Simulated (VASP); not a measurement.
ErSi2, 3 atoms in the cell. The structure is hexagonal, space group P6/mmm (No. 191). Conventional cell: a = 4.070 Å, b = 4.070 Å, c = 3.862 Å, α = 90.00°, β = 90.00°, γ = 120.00°. Er (site symmetry 6/mmm) is surrounded by 12 Si at 3.04 Å. Si (site symmetry -6m2) has 3 Si at 2.35 Å as nearest neighbours. The cell comes from a database or a generator and needn't be the stable form of this composition.

```yaml
Program: VASP 6.6.1
Task: single point
Functional: PBE
Potentials_or_basis: VASP PAW PBE potentials, release 64 (Er_3, Si), 4f in core
Cutoff: 900 eV
k_mesh: 8 × 8 × 7
Occupations: gaussian, width 0.02 eV
Spin: collinear spin, ferromagnetic start
Starting_moments: "[3.0, 0.0, 0.0] μB"
Further_INCAR_settings: ADDGRID = False; ALGO = Normal; EDIFF = 1e-08; NBANDS = 20
```

Potentials or basis: VASP PAW PBE potentials, release 64 (Er_3, Si), 4f in core.

Run with:

```console
$ cat potpaw_PBE.64/Er_3/POTCAR potpaw_PBE.64/Si/POTCAR > POTCAR
$ mpirun -np 1 vasp_std > vasp.out
```

Hardware: 1 thread of Intel(R) Xeon(R) Platinum 8488C (Sapphire Rapids), with other jobs on the host.

Estimate the wall time of this run.

Wall time 2.5 min on 1 thread of Intel(R) Xeon(R) Platinum 8488C (Sapphire Rapids), with other jobs on the host, peak memory 0.39 GiB. Counts: scf iterations 17, k points 40.
